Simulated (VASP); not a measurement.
# Si11CO24 (a cell with a defect) in VASP: a series of runs, part 2 of 2

VASP 6.6.1. Earlier steps stand in the parts before.

### Step 3. Single point, PBE

File INCAR:

```
SYSTEM = Si11CO24
ALGO = Normal ; EDIFF = 1E-6
ENCUT = 520 ; GGA = PE
GGA_COMPAT = .FALSE. ; ISIF = 2
ISMEAR = -1 ; LASPH = .TRUE.
LCHARG = .TRUE. ; LELF = .TRUE.
LREAL = Auto ; LVHAR = .TRUE.
LWAVE = .FALSE. ; NBANDS = 120
NELECT = 193.0 ; NELM = 120
PREC = Accurate ; SIGMA = 0.01
```

File KPOINTS:

```
Automatic mesh
0
Gamma
  1 1 1
  0.25 0.25 0.25
```

File POSCAR:

```
Si11CO24
1.0
   -2.5092378850      4.3461275050      5.5095130886
    5.0184757699      0.0000000000      5.5095130886
    5.0184757699      8.6922550101      0.0000000000
Si O C
11 24 1
Direct
    0.4133714279      0.9436864487      0.0197023243
    0.8969602734      0.4275237814      0.3157704006
    0.0068635463      0.0054221606      0.2574959888
    0.4994129336      0.5033668753      0.0065648662
    0.1142317948      0.5767067284      0.4677491881
    0.5991356187      0.0757947781      0.1936663820
    0.4094431039      0.8959274500      0.5245709871
    0.9138333513      0.4153192240      0.8003227148
   -0.0063315167     -0.0077404571      0.7467270924
    0.0730618514      0.5740488194      0.9774077231
    0.5789499433      0.0874993529      0.6811655956
    0.0397597156      0.4511695783      0.3992736957
    0.5755922827      0.9963900809      0.0684148746
    0.0709311970      0.8085488504      0.3827978145
    0.5504647242      0.3163784768      0.1433903359
    0.1926056587      0.0266143315      0.1134414364
    0.6622405297      0.5237394765      0.3810475414
    0.3531713215      0.4826736276      0.4505288397
    0.8237019996      0.9901389043      0.2102308678
    0.4599844056      0.7049632244      0.0532570858
    0.9381414496      0.1952137752      0.3259580702
    0.4460961324     -0.0031816152      0.3489331785
    0.9436008561      0.5582241551      0.1467004353
    0.0199603539      0.4301109010      0.9125448522
    0.5505825976      0.9628071943      0.5855173562
    0.0252230841      0.8017896206      0.8841130899
    0.5494238494      0.3271008343      0.6096162467
    0.1826425968     -0.0216059261      0.6059008197
    0.6773403831      0.4965941548      0.8569938198
    0.3055700394      0.4952582741      0.9703574568
    0.8033640474      1.0037595715      0.6964268336
    0.4409345639      0.6536183254      0.5661581216
    0.9645304441      0.1871635579      0.7982412099
    0.4283764944      0.0494976491      0.8451948066
    0.9935870358      0.5539629818      0.6389129101
    0.5015278828      0.4962069734      0.5013101275
```

Potentials or basis: VASP PAW PBE potentials, release 64 (Si, O, C).

Started as:

```sh
cat potpaw_PBE.64/Si/POTCAR potpaw_PBE.64/O/POTCAR potpaw_PBE.64/C/POTCAR > POTCAR
mpirun -np 1 vasp_std > vasp.out
```

OUTCAR:

```text
SYSTEM = Si11CO24
   EDIFF = 1E-6
   ENCUT = 520
   GGA = PE
   ISIF = 2
   ISMEAR = -1
   LASPH = .TRUE.
   LREAL = Auto
   NELECT = 193.0
   NELM = 120
   PREC = Accurate

 ion  position               nearest neighbor table
   1  0.413  0.944  0.020-  16 1.63  20 1.64  13 1.64  34 1.64   6 3.10  11 3.13
   2  0.897  0.428  0.316-  23 1.63  21 1.63  12 1.64  17 1.66  10 3.14
   3  0.007  0.005  0.257-  16 1.63  19 1.63  14 1.64  21 1.64
   4  0.499  0.503  0.007-  30 1.63  20 1.63  29 1.64  15 1.64   8 3.09   6 3.10  10 3.15
   5  0.114  0.577  0.468-  35 1.63  14 1.63  12 1.64  18 1.66   8 3.15
   6  0.599  0.076  0.194-  19 1.63  13 1.64  22 1.64  15 1.64   1 3.10   4 3.10   7 3.14
   7  0.409  0.896  0.525-  28 1.63  22 1.63  25 1.64  32 1.67   6 3.14
[... 386 lines left out ...]
  in kB       13.1858930     18.6431979     11.1803855      4.8445224      1.8189588     -4.9530417
  external PRESSURE =      14.3364922 kB  Pullay stress =       0.0000000 kB

 VOLUME and BASIS-vectors are now :
 -----------------------------------------------------------------------------
  energy-cutoff  :      520.00
  volume of cell :      480.67
      direct lattice vectors                 reciprocal lattice vectors
    -2.509237885  4.346127505  5.509513089    -0.099631845  0.057522473  0.090752121
     5.018475770  0.000000000  5.509513089     0.099631845 -0.057522473  0.090752121
     5.018475770  8.692255010  0.000000000     0.049815922  0.086283709 -0.045376061

 POSITION                                       TOTAL-FORCE (eV/Angst)
 -----------------------------------------------------------------------------------
      3.79750      1.96782      7.47673         0.006364     -0.013748     -0.000311
      1.47952      6.64306      7.29726         0.022771     -0.000137     -0.006005
      1.30223      2.26805      0.06769         0.003165      0.013137     -0.002591
      1.30593      2.22758      5.52483         0.006133      0.000965     -0.001392
      4.95494      4.56226      3.80673        -0.014476     -0.001113      0.005009
     -0.15109      4.28732      3.71854        -0.014651      0.007966     -0.000880
[... 28 lines left out ...]
      3.49327      9.87185      8.52625        -0.006789      0.006992     -0.005480
      3.74756      6.53722      5.49703        -0.000460      0.010816      0.001789
 -----------------------------------------------------------------------------------
    total drift:                               -0.019112      0.013627      0.003328

  FREE ENERGIE OF THE ION-ELECTRON SYSTEM (eV)
  ---------------------------------------------------
  free  energy   TOTEN  =      -275.2245077288 eV

  energy  without entropy=     -275.2106447852  energy(sigma->0) =     -275.21757626
```

OSZICAR:

```text
N       E                     dE             d eps       ncg     rms          rms(c)
DAV:   1     0.130125675264E+04    0.13013E+04   -0.10098E+05   240   0.148E+03
DAV:   2    -0.199461904807E+03   -0.15007E+04   -0.14619E+04   296   0.341E+02
DAV:   3    -0.310555100673E+03   -0.11109E+03   -0.11052E+03   288   0.999E+01
DAV:   4    -0.312467287352E+03   -0.19122E+01   -0.19071E+01   288   0.138E+01
DAV:   5    -0.312508092693E+03   -0.40805E-01   -0.40757E-01   288   0.192E+00    0.479E+01
DAV:   6    -0.275031544215E+03    0.37477E+02   -0.16529E+02   272   0.358E+01    0.215E+01
DAV:   7    -0.275203955754E+03   -0.17241E+00   -0.47386E+00   304   0.617E+00    0.840E+00
DAV:   8    -0.275184709148E+03    0.19247E-01   -0.21834E-01   280   0.186E+00    0.320E+00
DAV:   9    -0.275217972422E+03   -0.33263E-01   -0.81209E-02   288   0.120E+00    0.582E-01
DAV:  10    -0.275223328811E+03   -0.53564E-02   -0.16642E-02   288   0.470E-01    0.295E-01
DAV:  11    -0.275223951492E+03   -0.62268E-03   -0.25623E-03   288   0.194E-01    0.124E-01
DAV:  12    -0.275224370836E+03   -0.41934E-03   -0.80007E-04   280   0.101E-01    0.372E-02
DAV:  13    -0.275224486403E+03   -0.11557E-03   -0.11669E-04   288   0.461E-02    0.212E-02
DAV:  14    -0.275224504947E+03   -0.18544E-04   -0.49000E-05   272   0.245E-02    0.143E-02
DAV:  15    -0.275224506437E+03   -0.14893E-05   -0.85379E-06   280   0.123E-02    0.527E-03
DAV:  16    -0.275224507497E+03   -0.10606E-05   -0.19774E-06   192   0.517E-03    0.269E-03
DAV:  17    -0.275224507729E+03   -0.23147E-06   -0.57126E-07   192   0.276E-03
   1 F= -.27522451E+03 E0= -.27521758E+03  d E =-.138629E-01
```

It took 6.2 min on 1 thread of Intel Xeon 8259CL, shared host; peak memory 0.5 GiB.

What came out:

- Free energy: -275.2245 eV
- Largest force: 0.102 eV/Å

Forces in eV/Å, atoms in the order of the input:
```
Si   0.006 -0.014  0.000
Si   0.023  0.000 -0.006
Si   0.003  0.013 -0.003
Si   0.006  0.001 -0.001
Si  -0.014 -0.001  0.005
Si  -0.015  0.008 -0.001
Si   0.001  0.003 -0.016
Si  -0.015 -0.003 -0.002
Si   0.004  0.002 -0.001
Si   0.012  0.003  0.001
Si  -0.003 -0.005  0.015
O    0.006 -0.008  0.001
O    0.001  0.000  0.001
O   -0.002 -0.011  0.002
O   -0.005 -0.003 -0.002
O    0.000  0.007 -0.004
O   -0.068 -0.005  0.076
O    0.020 -0.072 -0.064
O    0.005  0.002  0.001
O    0.004 -0.011  0.001
O   -0.004 -0.007 -0.002
O   -0.005 -0.001  0.006
O   -0.010  0.000  0.004
O    0.007 -0.006  0.003
O    0.008  0.001 -0.002
O   -0.011 -0.003 -0.003
O   -0.040  0.064 -0.058
O    0.000  0.013 -0.001
O   -0.002  0.002  0.000
O    0.003  0.006  0.001
O    0.009  0.009  0.004
O    0.087  0.006  0.047
O    0.003 -0.011  0.005
O   -0.007  0.003 -0.003
O   -0.007  0.007 -0.005
C    0.000  0.011  0.002
```

Levels at points of the mesh, in eV from the Fermi level:
```tsv
k point	band 92	band 93	band 94	band 95	band 96	band 97	band 98	band 99	band 100	band 101
(0.25, 0.25, 0.25)	-6.23	-6.14	-6.06	-5.98	-5.87	0.00	1.55	1.79	2.10	2.21
```

Caveat: the k points lie up to 0.92 Å⁻¹ apart, too coarse for converged energies and pressures of a metal; the cell carries a net charge on a neutralising background, which shifts energy and pressure; the cell is charged against a uniform background, so pressure and absolute levels hang on convention; an odd number of electrons without spin polarisation forces a metal; a magnetic or distorted state may lie lower.
